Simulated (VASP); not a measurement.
# YVO4 (I4_1/amd) in VASP: single point with PBEsol

Aim: the single point of YVO4 with PBEsol.

Program: VASP 6.6.1. These are calculated values, not measurements. Logs are shortened: lines on timing, memory, paths and dates and some standing lists are left out, and cuts for length are marked.

## 1. The structure

The structure is tetragonal, space group I4_1/amd (No. 141). The conventional cell has a = 7.108 Å, b = 7.108 Å, c = 6.239 Å, α = 90.00°, β = 90.00°, γ = 90.00°. Around Y (site symmetry -4m2) lie 8 O at 2.29 to 2.42 Å. Around V (site symmetry -4m2) lie 4 O at 1.71 Å. O (site symmetry m) has 1 V at 1.71 Å as nearest neighbours.

## 2. Single point, PBEsol

INCAR reads:

```
PREC     = Accurate       # precision mode
ENCUT    = 520            # plane-wave cutoff, eV
EDIFF    = 1E-6           # SCF threshold, eV
ISMEAR   = 0              # smearing method
SIGMA    = 0.05           # smearing width, eV
LREAL    = False          # projectors in reciprocal space
LASPH    = True           # aspherical terms in the spheres
NELM     = 100            # most SCF steps
ALGO     = Fast           # electronic algorithm
ISIF     = 2              # what is computed and relaxed
LWAVE    = False          # write WAVECAR
LCHARG   = True           # write CHGCAR
GGA      = PS             # functional
LELF     = True           # ELF
LVHAR    = True         
NBANDS   = 60             # bands
```

KPOINTS reads:

```
Automatic mesh
0
Gamma
  6 6 6
```

POSCAR reads:

```
YVO4
1.0
   -3.5540449311      3.5540449311      3.1195372422
    3.5540449311     -3.5540449311      3.1195372422
    3.5540449311      3.5540449311     -3.1195372422
Y V O
2 2 8
Direct
    0.0000000000      0.0000000000      0.0000000000
    0.7500000000      0.2500000000      0.5000000000
    0.5000000000      0.5000000000      0.0000000000
    0.2500000000      0.7500000000      0.5000000000
    0.5098082007      0.3251860237      0.1846221770
    0.0751860237      0.3905638467      0.3153778230
    0.1405638467      0.3251860237      0.8153778230
    0.0751860237      0.7598082007      0.6846221770
    0.2401917993      0.9248139763      0.3153778230
    0.6748139763      0.4901917993      0.8153778230
    0.6094361533      0.9248139763      0.6846221770
    0.6748139763      0.8594361533      0.1846221770
```

Potentials or basis: VASP PAW PBE potentials, release 64 (Y_sv, V_sv, O).

Run with:

```bash
> cat potpaw_PBE.64/Y_sv/POTCAR potpaw_PBE.64/V_sv/POTCAR potpaw_PBE.64/O/POTCAR > POTCAR
> mpirun -np 1 vasp_std > vasp.out
```

OUTCAR:

```text
PREC = Accurate
   ENCUT = 520
   EDIFF = 1E-6
   ISMEAR = 0
   LREAL = False
   LASPH = True
   NELM = 100
   ISIF = 2
   GGA = PS

 ion  position               nearest neighbor table
   1  0.000  0.000  0.000-   6 2.29  11 2.29   9 2.29   8 2.29   5 2.42  10 2.42  12 2.42   7 2.42
                             3 3.12   3 3.12   2 3.88   2 3.88   2 3.88   2 3.88
   2  0.750  0.250  0.500-   7 2.29  12 2.29  10 2.29   5 2.29   8 2.42   9 2.42   6 2.42  11 2.42
                             4 3.12   4 3.12   1 3.88   1 3.88   1 3.88   1 3.88
   3  0.500  0.500  0.000-   5 1.71  10 1.71   7 1.71  12 1.71   1 3.12   1 3.12
   4  0.250  0.750  0.500-   8 1.71   9 1.71   6 1.71  11 1.71   2 3.12   2 3.12
   5  0.510  0.325  0.185-   3 1.71   2 2.29   1 2.42
   6  0.075  0.391  0.315-   4 1.71   1 2.29   2 2.42
   7  0.141  0.325  0.815-   3 1.71   2 2.29   1 2.42
   8  0.075  0.760  0.685-   4 1.71   1 2.29   2 2.42
   9  0.240  0.925  0.315-   4 1.71   1 2.29   2 2.42
  10  0.675  0.490  0.815-   3 1.71   2 2.29   1 2.42
  11  0.609  0.925  0.685-   4 1.71   1 2.29   2 2.42
  12  0.675  0.859  0.185-   3 1.71   2 2.29   1 2.42

  LATTYP: Found a body centered tetragonal cell.
 ALAT       =     7.1080898622
 C/A-ratio  =     0.8777427699

  Lattice vectors:

 A1 = (  -3.5540449311,   3.5540449311,   3.1195372422)
 A2 = (   3.5540449311,  -3.5540449311,   3.1195372422)
 A3 = (   3.5540449311,   3.5540449311,  -3.1195372422)

Analysis of symmetry for initial positions (statically):
=====================================================================
 Subroutine PRICEL returns:
 Original cell was already a primitive cell.

 Routine SETGRP: Setting up the symmetry group for a
 body centered tetragonal supercell.

 Subroutine GETGRP returns: Found 16 space group operations
 (whereof  8 operations were pure point group operations)
 out of a pool of 16 trial point group operations.

The static configuration has the point symmetry D_2d.
 The point group associated with its full space group is D_4h.

Analysis of symmetry for dynamics (positions and initial velocities):
=====================================================================
 Subroutine PRICEL returns:
 Original cell was already a primitive cell.

 Routine SETGRP: Setting up the symmetry group for a
 body centered tetragonal supercell.

 Subroutine GETGRP returns: Found 16 space group operations
 (whereof  8 operations were pure point group operations)
 out of a pool of 16 trial point group operations.

The dynamic configuration has the point symmetry D_2d.
 The point group associated with its full space group is D_4h.

 Subroutine INISYM returns: Found 16 space group operations
 (whereof  8 operations are pure point group operations),
 and found     1 'primitive' translations

----------------------------------------------------------------------------------------

                                     Primitive cell

  volume of cell :     157.6144

  direct lattice vectors                    reciprocal lattice vectors
    -3.554044931  3.554044931  3.119537242     0.000000000  0.140684772  0.160280183
     3.554044931 -3.554044931  3.119537242     0.140684772  0.000000000  0.160280183
     3.554044931  3.554044931 -3.119537242     0.140684772  0.140684772  0.000000000

  length of vectors
     5.915571262  5.915571262  5.915571262     0.213264957  0.213264957  0.198958312

  position of ions in fractional coordinates (direct lattice)
     0.000000000  0.000000000  0.000000000
     0.750000000  0.250000000  0.500000000
     0.500000000  0.500000000  0.000000000
     0.250000000  0.750000000  0.500000000
     0.509808201  0.325186024  0.184622177
     0.075186024  0.390563847  0.315377823
     0.140563847  0.325186024  0.815377823
     0.075186024  0.759808201  0.684622177
     0.240191799  0.924813976  0.315377823
     0.674813976  0.490191799  0.815377823
     0.609436153  0.924813976  0.684622177
     0.674813976  0.859436153  0.184622177

  ion indices of the primitive-cell ions
   primitive index   ion index
                 1           1
                 2           2
                 3           3
                 4           4
                 5           5
                 6           6
                 7           7
                 8           8
                 9           9
                10          10
                11          11
                12          12

----------------------------------------------------------------------------------------

 KPOINTS: Automatic mesh

Automatic generation of k-mesh.
 Grid dimensions read from file:
 generate k-points for:    6    6    6

 Generating k-lattice:

  Cartesian coordinates                     Fractional coordinates (reciprocal lattice)
     0.000000000  0.023447462  0.026713364     0.166666667  0.000000000  0.000000000
     0.023447462  0.000000000  0.026713364     0.000000000  0.166666667  0.000000000
     0.023447462  0.023447462  0.000000000     0.000000000  0.000000000  0.166666667

  Length of vectors
     0.035544160  0.035544160  0.033159719

  Shift w.r.t. Gamma in fractional coordinates (k-lattice)
     0.000000000  0.000000000  0.000000000

 Subroutine IBZKPT returns following result:
 ===========================================

 Found     30 irreducible k-points:

 Following reciprocal coordinates:
            Coordinates               Weight
  0.000000  0.000000  0.000000      1.000000
  0.166667  0.000000 -0.000000      8.000000
  0.333333  0.000000 -0.000000      8.000000
  0.500000  0.000000 -0.000000      4.000000
  0.166667  0.166667  0.000000      8.000000
  0.333333  0.166667  0.000000     16.000000
[... 16 lines left out ...]
 -0.333333 -0.333333  0.166667      8.000000
 -0.166667 -0.333333  0.166667      8.000000
 [... further k-points ...]
   k-points           NKPTS =     30   k-points in BZ     NKDIM =     30   number of bands    NBANDS=     60
   number of dos      NEDOS =    301   number of ions     NIONS =     12
   total plane-waves  NPLWV = 110592
   dimension x,y,z NGX =    48 NGY =   48 NGZ =   48
   dimension x,y,z NGXF=    96 NGYF=   96 NGZF=   96
   ions per type =               2   2   8
   NGX,Y,Z   is equivalent  to a cutoff of  13.49, 13.49, 13.49 a.u.
   NGXF,Y,Z  is equivalent  to a cutoff of  26.98, 26.98, 26.98 a.u.
 SYSTEM =  unknown system
   PREC   = accura    normal or accurate (medium, high low for compatibility)
   ISTART =      0    job   : 0-new  1-cont  2-samecut
   ICHARG =      2    charge: 1-file 2-atom 10-const
   ISPIN  =      1    spin polarized calculation?
   LNONCOLLINEAR =      F non collinear calculations
   LSORBIT =      F    spin-orbit coupling
   LASPH  =      T    aspherical Exc in radial PAW
   ENCUT  =  520.0 eV  38.22 Ry    6.18 a.u.  11.00 11.00 11.00*2*pi/ulx,y,z
   NELM   =    100;   NELMIN=  2; NELMDL= -5     # of ELM steps
   EDIFF  = 0.1E-05   stopping-criterion for ELM
   LREAL  =      F    real-space projection
   EDIFFG = 0.1E-04   stopping-criterion for IOM
   NSW    =      0    number of steps for IOM
   IBRION =     -1    ionic relax: 0-MD 1-quasi-New 2-CG
   NFREE  =      0    steps in history (QN), initial steepest desc. (CG)
   ISIF   =      2    stress and relaxation
   ISYM   =      2    0-nonsym 1-usesym 2-fastsym
   POTIM  = 0.5000    time-step for ionic-motion
   TEBEG  =    0.0;   TEEND  =   0.0 temperature during run
   PSTRESS=    0.0 pullay stress
   NELECT =      96.0000    total number of electrons
   NUPDOWN=      -1.0000    fix difference up-down
   EMIN   =  10.00;   EMAX   =-10.00  energy-range for DOS
   EFERMI =   0.00;   METHOD = LEGACY
   ISMEAR =     0;   SIGMA  =   0.05  broadening in eV -4-tet -1-fermi 0-gaus
   EFERMI_NEDOS =   21; number of points for ismear=-14 and -15
   IALGO  =     68    algorithm
   IMIX   =      4    mixing-type and parameters
     AMIX     =   0.40;   BMIX     =  1.00
     AMIX_MAG =   1.60;   BMIX_MAG =  1.00
  volume/ion in A,a.u.               =      13.13        88.64
  Fermi-wavevector in a.u.,A,eV,Ry     =   1.387714  2.622399 26.201414  1.925750
  Thomas-Fermi vector in A             =   2.511909
   LORBIT       =      0    0 simple, 1 ext, 2 COOP (PROOUT), +10 PAW based schemes
   GGA     = PS    functional components
   LHFCALC =     F    Hartree Fock is set to
   AEXX    =    0.0000 exact exchange contribution
   IVDW    =     0    specifies the selected vdW correction
   LEPSILON=     F    determine dielectric tensor
   LRPA    =     F    only Hartree local field effects (RPA)
 non-spin polarized calculation
 RMM-DIIS sequential band-by-band and
 Gauss-broadening in eV      SIGMA  =   0.05
  energy-cutoff  :      520.00
  volume of cell :      157.61
 maximum number of plane-waves:      4280
 NGX is ok and might be reduce to    48
   NGX = 21   NGY = 21   NGZ = 21

 number of electron      96.0000007 magnetization

 Free energy of the ion-electron system (eV)
  ---------------------------------------------------
  ext. energy  EPLUGINS =         0.00000000
  ---------------------------------------------------
  free energy    TOTEN  =      -111.55326496 eV

  energy without entropy =     -111.55326496  energy(sigma->0) =     -111.55326496

 E-fermi :   1.6671     XC(G=0): -10.5224

 val. band max:        1.3368358238   @ k =   0.0000   0.0000   0.0000
 cond. band min:       4.2463194639   @ k =   0.0000   0.0000   0.0000
 fundamental gap:      2.9094836401
 Fermi energy:         1.6670881302

 k-point     1 :       0.0000    0.0000    0.0000
  band No.  band energies     occupation
      1     -61.9552      2.00000
      2     -61.9545      2.00000
      3     -38.1820      2.00000
      4     -38.1554      2.00000
      5     -36.1837      2.00000
      6     -36.1835      2.00000
[... 1501 lines left out ...]
     59       8.6915      0.00000
     60       8.8046      0.00000

 [... further k-points ...]

------------------------ aborting loop because EDIFF is reached ----------------------------------------

  FORCE on cell =-STRESS in cart. coord.  units (eV):
  Direction    XX          YY          ZZ          XY          YZ          ZX
  --------------------------------------------------------------------------------------
  -------------------------------------------------------------------------------------
  Total        0.4088563      0.4088563      0.7366484      0.0000000      0.0000000      0.0000000
  in kB        4.1560928      4.1560928      7.4881547      0.0000000      0.0000000      0.0000000
  external PRESSURE =       5.2667801 kB  Pullay stress =       0.0000000 kB

 VOLUME and BASIS-vectors are now :
 -----------------------------------------------------------------------------
  energy-cutoff  :      520.00
  volume of cell :      157.61
      direct lattice vectors                 reciprocal lattice vectors
    -3.554044931  3.554044931  3.119537242     0.000000000  0.140684772  0.160280183
     3.554044931 -3.554044931  3.119537242     0.140684772  0.000000000  0.160280183
     3.554044931  3.554044931 -3.119537242     0.140684772  0.140684772  0.000000000

 POSITION                                       TOTAL-FORCE (eV/Angst)
 -----------------------------------------------------------------------------------
      0.00000      0.00000      0.00000        -0.000000      0.000000      0.000000
      0.00000      3.55404      1.55977         0.000000      0.000000      0.000000
      0.00000      0.00000      3.11954        -0.000000      0.000000      0.000000
      3.55404      0.00000      1.55977         0.000000      0.000000      0.000000
      0.00000      1.31231      2.02886         0.000000      0.115023     -0.086680
      2.24173      0.00000      0.46909        -0.115023      0.000000     -0.086680
      3.55404      2.24173     -1.09068         0.000000     -0.115023     -0.086680
      4.86636      0.00000      0.46909         0.115023      0.000000     -0.086680
      3.55404     -1.31231      2.65045        -0.000000     -0.115023      0.086680
      2.24173      3.55404      1.09068        -0.115023     -0.000000      0.086680
      3.55404      1.31231      2.65045        -0.000000      0.115023      0.086680
      1.31231      0.00000      4.21021         0.115023      0.000000      0.086680
 -----------------------------------------------------------------------------------
    total drift:                               -0.000000      0.000000      0.000000

  FREE ENERGIE OF THE ION-ELECTRON SYSTEM (eV)
  ---------------------------------------------------
  free  energy   TOTEN  =      -111.5532649550 eV

  energy  without entropy=     -111.5532649550  energy(sigma->0) =     -111.55326496
```

It took 10 min on 1 thread of Intel Xeon Platinum 8488C (Sapphire Rapids), shared host; peak memory 0.47 GiB.

What came out:

```yaml
Free_energy: -111.5533 eV
Pressure: 0.5 GPa
Largest_force: 0.144 eV/Å
Band_gap_on_the_k_mesh: 2.91 eV, direct
```

Forces in eV/Å, atoms in the order of the input:
```
Y    0.000  0.000  0.000
Y    0.000  0.000  0.000
V    0.000  0.000  0.000
V    0.000  0.000  0.000
O    0.000  0.115 -0.087
O   -0.115  0.000 -0.087
O    0.000 -0.115 -0.087
O    0.115  0.000 -0.087
O    0.000 -0.115  0.087
O   -0.115  0.000  0.087
O    0.000  0.115  0.087
O    0.115  0.000  0.087
```

Levels at points of the mesh, in eV from the valence-band top:
```
           k point  band 46  band 47  band 48  band 49  band 50  band 51
(0.00, 0.00, 0.00)    -0.40    -0.40     0.00     2.91     3.65     3.87
(0.50, 0.00, 0.00)    -0.78    -0.15    -0.15     3.69     3.78     3.79
(0.50, 0.50, 0.00)    -0.79    -0.37    -0.37     3.62     3.62     3.80
(0.50, 0.50, 0.50)    -0.83    -0.56    -0.56     3.68     3.68     3.98
```

Caveat: the PAW data sets were made with another functional, which shifts forces and pressure a little. Expect the measured gap to be larger: semilocal functionals such as PBEsol lack the derivative discontinuity.
